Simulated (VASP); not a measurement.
# Ca5Mg (P-62m) in VASP: notebook

The runs below take Ca5Mg through single point, with PBEsol.

All numbers are computed with VASP 6.6.1; they aren't measurements. Logs are shortened: lines on timing, memory, paths and dates and some standing lists are left out, and cuts for length are marked.

### Step 1. The cell of the first run

The structure is hexagonal, space group P-62m (No. 189). Conventional cell: a = 6.778 Å, b = 6.778 Å, c = 6.372 Å, α = 90.00°, β = 90.00°, γ = 120.00°. Ca (site symmetry m2m) has 10 Ca at 3.78 to 3.98 Å and 2 Mg at 3.86 Å within 5.0 Å. Ca (site symmetry -6) has 9 Ca at 3.91 to 3.93 Å and 3 Mg at 3.91 Å within 5.1 Å. Within 5.1 Å of Mg (site symmetry -62m) lie 12 Ca at 3.86 to 3.91 Å.

### Step 2. Single point, PBEsol

The input, INCAR:

```
PREC = Accurate
ENCUT = 520
EDIFF = 1E-6
ISMEAR = 1
SIGMA = 0.1
LREAL = F
LASPH = T
NELM = 80
ALGO = Normal
ISIF = 2
LWAVE = F
LCHARG = F
GGA = PS
NBANDS = 35
```

The input, KPOINTS:

```
Automatic mesh
0
Gamma
  4 4 4
```

The input, POSCAR:

```
Ca5Mg
1.0
    6.7782885654      0.0000000000      0.0000000000
   -3.3891442827      5.8701702714      0.0000000000
    0.0000000000      0.0000000000      6.3716463674
Ca Mg
5 1
Direct
    0.6781060000      0.0000000000      0.5000000000
    0.3218940000      0.3218940000      0.5000000000
    0.0000000000      0.6781060000      0.5000000000
    0.6666666667      0.3333333333      0.0000000000
    0.3333333333      0.6666666667      0.0000000000
    0.0000000000      0.0000000000      0.0000000000
```

Potentials or basis: VASP PAW PBE potentials, release 64 (Ca_sv, Mg).

On the command line:

```bash
$ cat potpaw_PBE.64/Ca_sv/POTCAR potpaw_PBE.64/Mg/POTCAR > POTCAR
$ mpirun -np 1 vasp_std > vasp.out
```

OUTCAR:

```text
PREC = Accurate
   ENCUT = 520
   EDIFF = 1E-6
   ISMEAR = 1
   LREAL = F
   LASPH = T
   NELM = 80
   ISIF = 2
   GGA = PS

 ion  position               nearest neighbor table
   1  0.678  0.000  0.500-
   2  0.322  0.322  0.500-
   3  0.000  0.678  0.500-
   4  0.667  0.333  0.000-
   5  0.333  0.667  0.000-
   6  0.000  0.000  0.000-

  LATTYP: Found a hexagonal cell.
 ALAT       =     6.7782885654
 C/A-ratio  =     0.9400081312

  Lattice vectors:

 A1 = (   6.7782885654,   0.0000000000,   0.0000000000)
 A2 = (  -3.3891442827,   5.8701702714,   0.0000000000)
 A3 = (   0.0000000000,   0.0000000000,   6.3716463674)

Analysis of symmetry for initial positions (statically):
=====================================================================
 Subroutine PRICEL returns:
 Original cell was already a primitive cell.

 Routine SETGRP: Setting up the symmetry group for a
 hexagonal supercell.

 Subroutine GETGRP returns: Found 12 space group operations
 (whereof 12 operations were pure point group operations)
 out of a pool of 24 trial point group operations.

The static configuration has the point symmetry D_3h.

Analysis of symmetry for dynamics (positions and initial velocities):
=====================================================================
 Subroutine PRICEL returns:
 Original cell was already a primitive cell.

 Routine SETGRP: Setting up the symmetry group for a
 hexagonal supercell.

 Subroutine GETGRP returns: Found 12 space group operations
 (whereof 12 operations were pure point group operations)
 out of a pool of 24 trial point group operations.

The dynamic configuration has the point symmetry D_3h.

 Subroutine INISYM returns: Found 12 space group operations
 (whereof 12 operations are pure point group operations),
 and found     1 'primitive' translations

----------------------------------------------------------------------------------------

                                     Primitive cell

  volume of cell :     253.5259

  direct lattice vectors                    reciprocal lattice vectors
     6.778288565  0.000000000  0.000000000     0.147529865  0.085176405  0.000000000
    -3.389144283  5.870170271  0.000000000     0.000000000  0.170352810  0.000000000
     0.000000000  0.000000000  6.371646367     0.000000000  0.000000000  0.156945308

  length of vectors
     6.778288565  6.778288721  6.371646367     0.170352814  0.170352810  0.156945308

  position of ions in fractional coordinates (direct lattice)
     0.678106000  0.000000000  0.500000000
     0.321894000  0.321894000  0.500000000
     0.000000000  0.678106000  0.500000000
     0.666666667  0.333333333  0.000000000
     0.333333333  0.666666667  0.000000000
     0.000000000  0.000000000  0.000000000

  ion indices of the primitive-cell ions
   primitive index   ion index
                 1           1
                 2           2
                 3           3
                 4           4
                 5           5
                 6           6

----------------------------------------------------------------------------------------

 KPOINTS: Automatic mesh

Automatic generation of k-mesh.
 Grid dimensions read from file:
 generate k-points for:    4    4    4

 Generating k-lattice:

  Cartesian coordinates                     Fractional coordinates (reciprocal lattice)
     0.036882466  0.021294101  0.000000000     0.250000000  0.000000000  0.000000000
     0.000000000  0.042588202  0.000000000     0.000000000  0.250000000  0.000000000
     0.000000000  0.000000000  0.039236327     0.000000000  0.000000000  0.250000000

  Length of vectors
     0.042588203  0.042588202  0.039236327

  Shift w.r.t. Gamma in fractional coordinates (k-lattice)
     0.000000000  0.000000000  0.000000000

 Subroutine IBZKPT returns following result:
 ===========================================

 Found     12 irreducible k-points:

 Following reciprocal coordinates:
            Coordinates               Weight
  0.000000  0.000000  0.000000      1.000000
  0.250000  0.000000  0.000000      6.000000
  0.500000  0.000000  0.000000      3.000000
  0.250000  0.250000  0.000000      6.000000
  0.000000  0.000000  0.250000      2.000000
  0.250000  0.000000  0.250000     12.000000
  0.500000  0.000000  0.250000      6.000000
  0.250000  0.250000  0.250000     12.000000
  0.000000  0.000000  0.500000      1.000000
  0.250000  0.000000  0.500000      6.000000
  0.500000  0.000000  0.500000      3.000000
  0.250000  0.250000  0.500000      6.000000
   k-points           NKPTS =     12   k-points in BZ     NKDIM =     12   number of bands    NBANDS=     35
   number of dos      NEDOS =    301   number of ions     NIONS =      6
   total plane-waves  NPLWV = 120000
   dimension x,y,z NGX =    50 NGY =   50 NGZ =   48
   dimension x,y,z NGXF=   100 NGYF=  100 NGZF=   96
   ions per type =               5   1
   NGX,Y,Z   is equivalent  to a cutoff of  12.26, 12.26, 12.52 a.u.
   NGXF,Y,Z  is equivalent  to a cutoff of  24.53, 24.53, 25.05 a.u.
 SYSTEM =  unknown system
   PREC   = accura    normal or accurate (medium, high low for compatibility)
   ISTART =      0    job   : 0-new  1-cont  2-samecut
   ICHARG =      2    charge: 1-file 2-atom 10-const
   ISPIN  =      1    spin polarized calculation?
   LNONCOLLINEAR =      F non collinear calculations
   LSORBIT =      F    spin-orbit coupling
   LASPH  =      T    aspherical Exc in radial PAW
   ENCUT  =  520.0 eV  38.22 Ry    6.18 a.u.  12.60 12.60 11.85*2*pi/ulx,y,z
   NELM   =     80;   NELMIN=  2; NELMDL= -5     # of ELM steps
   EDIFF  = 0.1E-05   stopping-criterion for ELM
   LREAL  =      F    real-space projection
   EDIFFG = 0.1E-04   stopping-criterion for IOM
   NSW    =      0    number of steps for IOM
   IBRION =     -1    ionic relax: 0-MD 1-quasi-New 2-CG
   NFREE  =      0    steps in history (QN), initial steepest desc. (CG)
   ISIF   =      2    stress and relaxation
   ISYM   =      2    0-nonsym 1-usesym 2-fastsym
   POTIM  = 0.5000    time-step for ionic-motion
   TEBEG  =    0.0;   TEEND  =   0.0 temperature during run
   PSTRESS=    0.0 pullay stress
   NELECT =      52.0000    total number of electrons
   NUPDOWN=      -1.0000    fix difference up-down
   EMIN   =  10.00;   EMAX   =-10.00  energy-range for DOS
   EFERMI =   0.00;   METHOD = LEGACY
   ISMEAR =     1;   SIGMA  =   0.10  broadening in eV -4-tet -1-fermi 0-gaus
   EFERMI_NEDOS =   21; number of points for ismear=-14 and -15
   IALGO  =     38    algorithm
   IMIX   =      4    mixing-type and parameters
     AMIX     =   0.40;   BMIX     =  1.00
     AMIX_MAG =   1.60;   BMIX_MAG =  1.00
  volume/ion in A,a.u.               =      42.25       285.15
  Fermi-wavevector in a.u.,A,eV,Ry     =   0.965462  1.824458 12.682217  0.932117
  Thomas-Fermi vector in A             =   2.095181
   LORBIT       =      0    0 simple, 1 ext, 2 COOP (PROOUT), +10 PAW based schemes
   GGA     = PS    functional components
   LHFCALC =     F    Hartree Fock is set to
   AEXX    =    0.0000 exact exchange contribution
   IVDW    =     0    specifies the selected vdW correction
   LEPSILON=     F    determine dielectric tensor
   LRPA    =     F    only Hartree local field effects (RPA)
 non-spin polarized calculation
 Methfessel and Paxton  Order N= 1 SIGMA  =   0.10
  energy-cutoff  :      520.00
  volume of cell :      253.53
 maximum number of plane-waves:      6852
   NGX = 25   NGY = 25   NGZ = 23

 number of electron      51.9999993 magnetization

 Free energy of the ion-electron system (eV)
  ---------------------------------------------------
  ext. energy  EPLUGINS =         0.00000000
  ---------------------------------------------------
  free energy    TOTEN  =       -12.18059879 eV

  energy without entropy =      -12.18378732  energy(sigma->0) =      -12.18166163

 E-fermi :   1.6346     XC(G=0):  -7.6419

 val. band max:        1.5799613181   @ k =   0.0000   0.0000   0.5000
 cond. band min:       1.6353851032   @ k =   0.2500   0.0000   0.5000
 fundamental gap:      0.0554237851
 Fermi energy:         1.6345755179

 k-point     1 :       0.0000    0.0000    0.0000
  band No.  band energies     occupation
      1     -40.4048      2.00000
      2     -40.3977      2.00000
      3     -40.3351      2.00000
      4     -40.3247      2.00000
      5     -40.3247      2.00000
      6     -21.4867      2.00000
[... 27 lines left out ...]
     34       3.5642     -0.00000
     35       3.5668     -0.00000

 k-point     2 :       0.2500    0.0000    0.0000
  band No.  band energies     occupation
      1     -40.4039      2.00000
      2     -40.3986      2.00000
      3     -40.3335      2.00000
      4     -40.3258      2.00000
      5     -40.3252      2.00000
      6     -21.4875      2.00000
[... 27 lines left out ...]
     34       3.3679     -0.00000
     35       3.6036     -0.00000

 k-point     3 :       0.5000    0.0000    0.0000
  band No.  band energies     occupation
      1     -40.4024      2.00000
      2     -40.4001      2.00000
      3     -40.3308      2.00000
      4     -40.3280      2.00000
      5     -40.3257      2.00000
      6     -21.4890      2.00000
[... 27 lines left out ...]
     34       3.1725     -0.00000
     35       3.6324     -0.00000

 k-point     4 :       0.2500    0.2500    0.0000
  band No.  band energies     occupation
      1     -40.4024      2.00000
      2     -40.4001      2.00000
      3     -40.3311      2.00000
      4     -40.3271      2.00000
      5     -40.3264      2.00000
      6     -21.4894      2.00000
[... 27 lines left out ...]
     34       3.3501     -0.00000
     35       3.4740     -0.00000

 k-point     5 :       0.0000    0.0000    0.2500
  band No.  band energies     occupation
      1     -40.4046      2.00000
      2     -40.3977      2.00000
      3     -40.3352      2.00000
      4     -40.3247      2.00000
      5     -40.3247      2.00000
      6     -21.4870      2.00000
[... 27 lines left out ...]
     34       3.0506     -0.00000
     35       3.0506     -0.00000

 k-point     6 :       0.2500    0.0000    0.2500
  band No.  band energies     occupation
      1     -40.4037      2.00000
      2     -40.3986      2.00000
      3     -40.3336      2.00000
      4     -40.3258      2.00000
      5     -40.3252      2.00000
      6     -21.4897      2.00000
[... 27 lines left out ...]
     34       3.3198     -0.00000
     35       3.4008     -0.00000

 k-point     7 :       0.5000    0.0000    0.2500
  band No.  band energies     occupation
      1     -40.4023      2.00000
      2     -40.4000      2.00000
      3     -40.3308      2.00000
      4     -40.3281      2.00000
      5     -40.3257      2.00000
      6     -21.4917      2.00000
[... 27 lines left out ...]
     34       3.3141     -0.00000
     35       3.5024     -0.00000

 k-point     8 :       0.2500    0.2500    0.2500
  band No.  band energies     occupation
      1     -40.4023      2.00000
      2     -40.4000      2.00000
      3     -40.3312      2.00000
      4     -40.3271      2.00000
      5     -40.3264      2.00000
      6     -21.4923      2.00000
[... 27 lines left out ...]
     34       3.3174     -0.00000
     35       3.4968     -0.00000

 k-point     9 :       0.0000    0.0000    0.5000
  band No.  band energies     occupation
      1     -40.4044      2.00000
      2     -40.3977      2.00000
      3     -40.3354      2.00000
      4     -40.3247      2.00000
      5     -40.3247      2.00000
      6     -21.4885      2.00000
[... 27 lines left out ...]
     34       2.4986     -0.00000
     35       2.9610     -0.00000

 k-point    10 :       0.2500    0.0000    0.5000
  band No.  band energies     occupation
      1     -40.4035      2.00000
      2     -40.3986      2.00000
      3     -40.3338      2.00000
      4     -40.3259      2.00000
      5     -40.3253      2.00000
      6     -21.4910      2.00000
[... 27 lines left out ...]
     34       3.0308     -0.00000
     35       3.1369     -0.00000

 k-point    11 :       0.5000    0.0000    0.5000
  band No.  band energies     occupation
      1     -40.4022      2.00000
      2     -40.3999      2.00000
      3     -40.3309      2.00000
      4     -40.3283      2.00000
      5     -40.3258      2.00000
      6     -21.4933      2.00000
[... 27 lines left out ...]
     34       3.2380     -0.00000
     35       3.3380     -0.00000

 k-point    12 :       0.2500    0.2500    0.5000
  band No.  band energies     occupation
      1     -40.4022      2.00000
      2     -40.3999      2.00000
      3     -40.3312      2.00000
      4     -40.3272      2.00000
      5     -40.3265      2.00000
      6     -21.4949      2.00000
[... 27 lines left out ...]
     34       3.2763     -0.00000
     35       3.3110     -0.00000

------------------------ aborting loop because EDIFF is reached ----------------------------------------

  FORCE on cell =-STRESS in cart. coord.  units (eV):
  Direction    XX          YY          ZZ          XY          YZ          ZX
  --------------------------------------------------------------------------------------
  -------------------------------------------------------------------------------------
  Total       -3.4608442     -3.4608445     -2.9901014      0.0000000      0.0000000      0.0000000
  in kB      -21.8710795    -21.8710809    -18.8961830      0.0000000      0.0000000      0.0000000
  external PRESSURE =     -20.8794478 kB  Pullay stress =       0.0000000 kB

 VOLUME and BASIS-vectors are now :
 -----------------------------------------------------------------------------
  energy-cutoff  :      520.00
  volume of cell :      253.53
      direct lattice vectors                 reciprocal lattice vectors
     6.778288565  0.000000000  0.000000000     0.147529865  0.085176405  0.000000000
    -3.389144283  5.870170271  0.000000000     0.000000000  0.170352810  0.000000000
     0.000000000  0.000000000  6.371646367     0.000000000  0.000000000  0.156945308

 POSITION                                       TOTAL-FORCE (eV/Angst)
 -----------------------------------------------------------------------------------
      4.59640      0.00000      3.18582         0.001443     -0.000000      0.000000
      1.09095      1.88957      3.18582        -0.000722     -0.001250      0.000000
     -2.29820      3.98060      3.18582        -0.000722      0.001250      0.000000
      3.38914      1.95672      0.00000         0.000000     -0.000000      0.000000
     -0.00000      3.91345      0.00000         0.000000      0.000000      0.000000
      0.00000      0.00000      0.00000         0.000000     -0.000000      0.000000
 -----------------------------------------------------------------------------------
    total drift:                                0.000000      0.000000     -0.000000

  FREE ENERGIE OF THE ION-ELECTRON SYSTEM (eV)
  ---------------------------------------------------
  free  energy   TOTEN  =       -12.1805987937 eV

  energy  without entropy=      -12.1837873154  energy(sigma->0) =      -12.18166163
```

Wall time 85 s (1 thread of Intel Xeon Platinum 8488C (Sapphire Rapids), shared host); peak memory 0.37 GiB.

What came out:

```
Free energy            : -12.1806 eV
Pressure               : -2.1 GPa
Band gap on the k mesh : zero (bands 26 and 27 overlap by 0.45 eV)
```

Levels at points of the mesh, in eV from the Fermi level:
```tsv
k point	band 24	band 25	band 26	band 27	band 28	band 29
(0.00, 0.00, 0.00)	-0.45	-0.34	-0.27	-0.24	0.02	0.02
(0.50, 0.00, 0.00)	-0.84	-0.23	-0.07	0.15	0.20	0.40
(0.00, 0.00, 0.50)	-0.05	-0.05	0.21	0.21	0.21	0.37
(0.50, 0.00, 0.50)	-1.86	-0.69	-0.55	-0.08	0.07	1.01
```

Caveat: the PAW data sets were made with another functional, which shifts forces and pressure a little.

### Step 3. Single point, PBEsol

This run uses another cell than the first one, of 43.82 Å³/atom.

The input, INCAR:

```
  ALGO = Normal
  EDIFF = 1E-6
  ENCUT = 520
  GGA = PS
  ISIF = 2
  ISMEAR = 1
  LASPH = T
  LCHARG = F
  LREAL = F
  LWAVE = F
  NBANDS = 35
  NELM = 80
  PREC = Accurate
  SIGMA = 0.1
```

The input, KPOINTS:

```
k-points
0
Gamma
  4 4 4
```

Changes to POSCAR since step 2:

```diff
@@ -2,5 +2,5 @@
 1.0
-    6.7782885654      0.0000000000      0.0000000000
-   -3.3891442827      5.8701702714      0.0000000000
-    0.0000000000      0.0000000000      6.3716463674
+    6.8609587686      0.0000000000      0.0000000000
+   -3.4304793843      5.9417647698      0.0000000000
+    0.0000000000      0.0000000000      6.4493570307
 Ca Mg
```

Potentials or basis: VASP PAW PBE potentials, release 64 (Ca_sv, Mg).

On the command line:

```bash
$ cat potpaw_PBE.64/Ca_sv/POTCAR potpaw_PBE.64/Mg/POTCAR > POTCAR
$ mpirun -np 1 vasp_std > vasp.out
```

Wall time 98 s (1 thread of Intel Xeon Platinum 8488C (Sapphire Rapids), shared host); peak memory 0.4 GiB.

The run converged. Its results:

| Property | Result |
| --- | --- |
| Free energy | -12.0476 eV |
| Pressure | -2.5 GPa |
| Band gap on the k mesh | zero (bands 26 and 27 overlap by 0.46 eV) |

Stress tensor (GPa, compression positive):
```
-2.59  0.00  0.00
 0.00 -2.59  0.00
 0.00  0.00 -2.31
```

Levels at points of the mesh, in eV from the Fermi level:
```csv
k point,band 22,band 23,band 24,band 25,band 26,band 27,band 28,band 29,band 30,band 31
"(0.00, 0.00, 0.00)",-1.26,-0.43,-0.43,-0.34,-0.26,-0.26,0.02,0.02,0.74,0.74
"(0.50, 0.00, 0.00)",-2.83,-1.23,-0.83,-0.20,-0.06,0.14,0.20,0.42,0.56,0.91
"(0.00, 0.00, 0.50)",-3.03,-0.08,-0.03,-0.03,0.21,0.22,0.22,0.36,0.55,0.59
"(0.50, 0.00, 0.50)",-2.03,-1.98,-1.84,-0.67,-0.53,-0.09,0.05,1.02,1.09,1.24
```

Caveat: the PAW data sets were made with another functional, which shifts forces and pressure a little.
